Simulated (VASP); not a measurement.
# LaPd3 (Pm-3m) in VASP: electric field gradients with r2SCAN

Aim: the electric field gradients of LaPd3 with r2SCAN.

Program: VASP 6.6.1. These are calculated values, not measurements. Logs are shortened: lines on timing, memory, paths and dates and some standing lists are left out, and cuts for length are marked.

### 1 The cell of the first run

Symmetry: Pm-3m, No. 221, cubic system. Conventional cell: a = 4.203 Å, b = 4.203 Å, c = 4.203 Å, α = 90.00°, β = 90.00°, γ = 90.00°. La (site symmetry m-3m) has 12 Pd at 2.97 Å within 3.9 Å. Within 3.9 Å of Pd (site symmetry 4/mmm) lie 4 La at 2.97 Å and 8 Pd at 2.97 Å.

### 2 Electric field gradients, r2SCAN

File POSCAR:

```
LaPd3
1.0
    4.2026620300      0.0000000000      0.0000000000
    0.0000000000      4.2026620300      0.0000000000
    0.0000000000      0.0000000000      4.2026620300
La Pd
1 3
Direct
    0.0000000000      0.0000000000      0.0000000000
    0.5000000000      0.0000000000      0.5000000000
    0.0000000000      0.5000000000      0.5000000000
    0.5000000000      0.5000000000      0.0000000000
```

File INCAR.step1:

```
PREC     = Accurate       # precision mode
ENCUT    = 520            # plane-wave cutoff, eV
ISMEAR   = -1             # smearing method
SIGMA    = 0.05           # smearing width, eV
LREAL    = F              # projectors in reciprocal space
LASPH    = T              # aspherical terms in the spheres
NELM     = 80             # most SCF steps
NBANDS   = 28             # bands
GGA      = PE             # functional
ALGO     = Normal         # electronic algorithm
EDIFF    = 1E-4           # SCF threshold, eV
LWAVE    = T              # write WAVECAR
LCHARG   = F              # write CHGCAR
```

File INCAR.step2:

```
PREC     = Accurate       # precision mode
ENCUT    = 520            # plane-wave cutoff, eV
EDIFF    = 1E-8           # SCF threshold, eV
ISMEAR   = -1             # smearing method
SIGMA    = 0.05           # smearing width, eV
LREAL    = F              # projectors in reciprocal space
LASPH    = T              # aspherical terms in the spheres
NELM     = 80             # most SCF steps
ALGO     = Normal         # electronic algorithm
ISIF     = 2              # what is computed and relaxed
LWAVE    = F              # write WAVECAR
LCHARG   = F              # write CHGCAR
METAGGA  = R2SCAN         # meta-GGA
LMIXTAU  = T            
LEFG     = T            
NBANDS   = 28             # bands
ISTART   = 1
```

File KPOINTS:

```
Automatic mesh
0
Gamma
  8 8 8
```

Potentials or basis: VASP PAW PBE potentials, release 64 (La, Pd).

Command:

```bash
cat potpaw_PBE.64/La/POTCAR potpaw_PBE.64/Pd/POTCAR > POTCAR
cp INCAR.step1 INCAR
mpirun -np 1 vasp_std > vasp.out
cp INCAR.step2 INCAR
mpirun -np 1 vasp_std > vasp.out
```

OUTCAR:

```text
PREC = Accurate
   ENCUT = 520
   EDIFF = 1E-8
   ISMEAR = -1
   LREAL = F
   LASPH = T
   NELM = 80
   ISIF = 2
   METAGGA = R2SCAN
   ISTART = 1

 ion  position               nearest neighbor table
   1  0.000  0.000  0.000-   2 2.97   3 2.97   4 2.97   2 2.97   3 2.97   3 2.97   4 2.97   3 2.97
                             2 2.97   4 2.97   2 2.97   4 2.97
   2  0.500  0.000  0.500-   1 2.97   3 2.97   4 2.97   1 2.97   4 2.97   3 2.97   4 2.97   4 2.97
                             1 2.97   3 2.97   1 2.97   3 2.97
   3  0.000  0.500  0.500-   1 2.97   2 2.97   4 2.97   1 2.97   4 2.97   1 2.97   2 2.97   1 2.97
                             2 2.97   4 2.97   4 2.97   2 2.97
   4  0.500  0.500  0.000-   1 2.97   2 2.97   3 2.97   2 2.97   3 2.97   1 2.97   2 2.97   2 2.97
                             1 2.97   3 2.97   3 2.97   1 2.97

  LATTYP: Found a simple cubic cell.
 ALAT       =     4.2026620300

  Lattice vectors:

 A1 = (   4.2026620300,   0.0000000000,   0.0000000000)
 A2 = (   0.0000000000,   4.2026620300,   0.0000000000)
 A3 = (   0.0000000000,   0.0000000000,   4.2026620300)

Analysis of symmetry for initial positions (statically):
=====================================================================
 Subroutine PRICEL returns:
 Original cell was already a primitive cell.

 Routine SETGRP: Setting up the symmetry group for a
 simple cubic supercell.

 Subroutine GETGRP returns: Found 48 space group operations
 (whereof 48 operations were pure point group operations)
 out of a pool of 48 trial point group operations.

The static configuration has the point symmetry O_h .

Analysis of symmetry for dynamics (positions and initial velocities):
=====================================================================
 Subroutine PRICEL returns:
 Original cell was already a primitive cell.

 Routine SETGRP: Setting up the symmetry group for a
 simple cubic supercell.

 Subroutine GETGRP returns: Found 48 space group operations
 (whereof 48 operations were pure point group operations)
 out of a pool of 48 trial point group operations.

The dynamic configuration has the point symmetry O_h .

 Subroutine INISYM returns: Found 48 space group operations
 (whereof 48 operations are pure point group operations),
 and found     1 'primitive' translations

----------------------------------------------------------------------------------------

                                     Primitive cell

  volume of cell :      74.2290

  direct lattice vectors                    reciprocal lattice vectors
     4.202662030  0.000000000  0.000000000     0.237944425  0.000000000  0.000000000
     0.000000000  4.202662030  0.000000000     0.000000000  0.237944425  0.000000000
     0.000000000  0.000000000  4.202662030     0.000000000  0.000000000  0.237944425

  length of vectors
     4.202662030  4.202662030  4.202662030     0.237944425  0.237944425  0.237944425

  position of ions in fractional coordinates (direct lattice)
     0.000000000  0.000000000  0.000000000
     0.500000000  0.000000000  0.500000000
     0.000000000  0.500000000  0.500000000
     0.500000000  0.500000000  0.000000000

  ion indices of the primitive-cell ions
   primitive index   ion index
                 1           1
                 2           2
                 3           3
                 4           4

----------------------------------------------------------------------------------------

 KPOINTS: Automatic mesh

Automatic generation of k-mesh.
 Grid dimensions read from file:
 generate k-points for:    8    8    8

 Generating k-lattice:

  Cartesian coordinates                     Fractional coordinates (reciprocal lattice)
     0.029743053  0.000000000  0.000000000     0.125000000  0.000000000  0.000000000
[... 46 lines left out ...]
   ions per type =               1   3
   NGX,Y,Z   is equivalent  to a cutoff of  12.66, 12.66, 12.66 a.u.
   NGXF,Y,Z  is equivalent  to a cutoff of  25.32, 25.32, 25.32 a.u.
 SYSTEM =  unknown system
   PREC   = accura    normal or accurate (medium, high low for compatibility)
   ISTART =      1    job   : 0-new  1-cont  2-samecut
   ICHARG =      0    charge: 1-file 2-atom 10-const
   ISPIN  =      1    spin polarized calculation?
   LNONCOLLINEAR =      F non collinear calculations
   LSORBIT =      F    spin-orbit coupling
   LASPH  =      T    aspherical Exc in radial PAW
   ENCUT  =  520.0 eV  38.22 Ry    6.18 a.u.   7.81  7.81  7.81*2*pi/ulx,y,z
   NELM   =     80;   NELMIN=  2; NELMDL=  0     # of ELM steps
   EDIFF  = 0.1E-07   stopping-criterion for ELM
   LREAL  =      F    real-space projection
   EDIFFG = 0.1E-06   stopping-criterion for IOM
   NSW    =      0    number of steps for IOM
   IBRION =     -1    ionic relax: 0-MD 1-quasi-New 2-CG
   NFREE  =      0    steps in history (QN), initial steepest desc. (CG)
   ISIF   =      2    stress and relaxation
   ISYM   =      2    0-nonsym 1-usesym 2-fastsym
   POTIM  = 0.5000    time-step for ionic-motion
   TEBEG  =    0.0;   TEEND  =   0.0 temperature during run
   PSTRESS=    0.0 pullay stress
   NELECT =      41.0000    total number of electrons
   NUPDOWN=      -1.0000    fix difference up-down
   EMIN   =  10.00;   EMAX   =-10.00  energy-range for DOS
   EFERMI =   0.00;   METHOD = LEGACY
   ISMEAR =    -1;   SIGMA  =   0.05  broadening in eV -4-tet -1-fermi 0-gaus
   EFERMI_NEDOS =   21; number of points for ismear=-14 and -15
   IALGO  =     38    algorithm
   IMIX   =      4    mixing-type and parameters
     AMIX     =   0.40;   BMIX     =  1.00
     AMIX_MAG =   1.60;   BMIX_MAG =  1.00
  volume/ion in A,a.u.               =      18.56       125.23
  Fermi-wavevector in a.u.,A,eV,Ry     =   1.343213  2.538305 24.547930  1.804222
  Thomas-Fermi vector in A             =   2.471305
   LORBIT       =      0    0 simple, 1 ext, 2 COOP (PROOUT), +10 PAW based schemes
   METAGGA = R2SCAN    functional components
   LHFCALC =     F    Hartree Fock is set to
   AEXX    =    0.0000 exact exchange contribution
   IVDW    =     0    specifies the selected vdW correction
   LEPSILON=     F    determine dielectric tensor
   LRPA    =     F    only Hartree local field effects (RPA)
 non-spin polarized calculation
  energy-cutoff  :      520.00
  volume of cell :       74.23
 maximum number of plane-waves:      2021
 NGX is ok and might be reduce to    32
   NGX = 15   NGY = 15   NGZ = 15

 number of electron      41.0000014 magnetization

 Free energy of the ion-electron system (eV)
  ---------------------------------------------------
  ext. energy  EPLUGINS =         0.00000000
  ---------------------------------------------------
  free energy    TOTEN  =      -101.93337839 eV

  energy without entropy =     -101.92534760  energy(sigma->0) =     -101.92936299

 E-fermi :   9.5552     XC(G=0): -12.8918

 val. band max:        9.4947965982   @ k =   0.3750   0.3750   0.1250
 cond. band min:       9.5818194141   @ k =   0.5000   0.5000   0.1250
 fundamental gap:      0.0870228159
 Fermi energy:         9.5551611532

 k-point     1 :       0.0000    0.0000    0.0000
  band No.  band energies     occupation
      1     -23.2806      2.00000
      2      -6.6064      2.00000
      3      -6.6064      2.00000
      4      -6.6064      2.00000
      5       4.0214      2.00000
      6       4.6323      2.00000
[... 733 lines left out ...]
     27      13.1945      0.00000
     28      13.3230      0.00000

 [... further k-points ...]

------------------------ aborting loop because EDIFF is reached ----------------------------------------

  FORCE on cell =-STRESS in cart. coord.  units (eV):
  Direction    XX          YY          ZZ          XY          YZ          ZX
  --------------------------------------------------------------------------------------
  -------------------------------------------------------------------------------------
  Total       -0.0015848     -0.0015848     -0.0015848      0.0000000     -0.0000000     -0.0000000
  in kB       -0.0342069     -0.0342069     -0.0342069      0.0000000     -0.0000000     -0.0000000
  external PRESSURE =      -0.0342069 kB  Pullay stress =       0.0000000 kB

 VOLUME and BASIS-vectors are now :
 -----------------------------------------------------------------------------
  energy-cutoff  :      520.00
  volume of cell :       74.23
      direct lattice vectors                 reciprocal lattice vectors
     4.202662030  0.000000000  0.000000000     0.237944425  0.000000000  0.000000000
     0.000000000  4.202662030  0.000000000     0.000000000  0.237944425  0.000000000
     0.000000000  0.000000000  4.202662030     0.000000000  0.000000000  0.237944425

 POSITION                                       TOTAL-FORCE (eV/Angst)
 -----------------------------------------------------------------------------------
      0.00000      0.00000      0.00000         0.000000      0.000000      0.000000
      2.10133      0.00000      2.10133         0.000000      0.000000      0.000000
      0.00000      2.10133      2.10133         0.000000      0.000000      0.000000
      2.10133      2.10133      0.00000         0.000000      0.000000      0.000000
 -----------------------------------------------------------------------------------
    total drift:                                0.000000     -0.000000     -0.000000

  FREE ENERGIE OF THE ION-ELECTRON SYSTEM (eV)
  ---------------------------------------------------
  free  energy   TOTEN  =      -101.9333783911 eV

  energy  without entropy=     -101.9253475974  energy(sigma->0) =     -101.92936299

 Electric field gradients (V/A^2)
---------------------------------------------------------------------
 ion       V_xx      V_yy      V_zz      V_xy      V_xz      V_yz
---------------------------------------------------------------------
   1       0.000    -0.000     0.000    -0.000     0.000     0.000
   2      39.362   -78.724    39.362    -0.000     0.000     0.000
   3     -78.724    39.362    39.362    -0.000     0.000    -0.000
   4      39.362    39.362   -78.724     0.000     0.000     0.000
---------------------------------------------------------------------

 Electric field gradients after diagonalization (V/A^2)
 (convention: |V_zz| > |V_xx| > |V_yy|)
----------------------------------------------------------------------
 ion       V_xx      V_yy      V_zz     asymmetry (V_yy - V_xx)/ V_zz
----------------------------------------------------------------------
   1       0.000    -0.000     0.000      -0.256
   2      39.362    39.362   -78.724       0.000
   3      39.362    39.362   -78.724       0.000
   4      39.362    39.362   -78.724       0.000
----------------------------------------------------------------------

           NMR quadrupolar parameters

 Cq : quadrupolar parameter    Cq=e*Q*V_zz/h
 eta: asymmetry parameters     (V_yy - V_xx)/ V_zz
 Q  : nuclear electric quadrupole moment in mb (millibarn)
----------------------------------------------------------------------
 ion       Cq(MHz)       eta       Q (mb)
----------------------------------------------------------------------
   1       0.000      -0.256       1.000
   2      -0.190       0.000       1.000
   3      -0.190       0.000       1.000
   4      -0.190       0.000       1.000
----------------------------------------------------------------------
```

Wall time 2.6 min (1 thread of Intel Xeon Platinum 8488C (Sapphire Rapids), shared host); peak memory 0.24 GiB.

Results:

* Free energy: -101.9334 eV
* Pressure: 0.0 GPa
* Band gap on the k mesh: zero (an odd number of electrons rules out a gap without spin polarisation)
* Largest electric field gradient by atom: La +0.0; Pd -78.7 V/Å²

Levels at points of the mesh, in eV from the Fermi level:
```csv
k point,band 16,band 17,band 18,band 19,band 20,band 21,band 22,band 23,band 24,band 25
"(0.00, 0.00, 0.00)",-1.27,-0.86,-0.36,-0.36,-0.36,2.94,2.94,2.94,3.33,3.33
"(0.50, 0.00, 0.00)",-1.90,-1.90,-1.41,-1.27,-1.18,-0.36,2.19,2.19,2.79,3.44
"(0.50, 0.50, 0.00)",-2.28,-2.08,-1.87,-1.87,-1.51,-0.47,2.22,2.22,3.15,3.15
"(0.50, 0.50, 0.50)",-2.25,-0.68,-0.68,-0.68,0.50,2.41,2.41,2.41,2.90,2.90
```

Electric field gradients, principal values (V/Å²):
| atom | least | middle | greatest (by size) |
| --- | --- | --- | --- |
| 1 La | 0.000 | 0.000 | 0.000 |
| 2 Pd | 39.362 | 39.362 | -78.724 |
| 3 Pd | 39.362 | 39.362 | -78.724 |
| 4 Pd | 39.362 | 39.362 | -78.724 |

Caveat: without QUAD_EFG the Cq values of the log hold for a quadrupole moment of 1 mb, not for the nuclei; the PAW data sets were made with another functional, which shifts forces and pressure a little; spin-orbit coupling is left out, which moves the levels of the heavy elements.
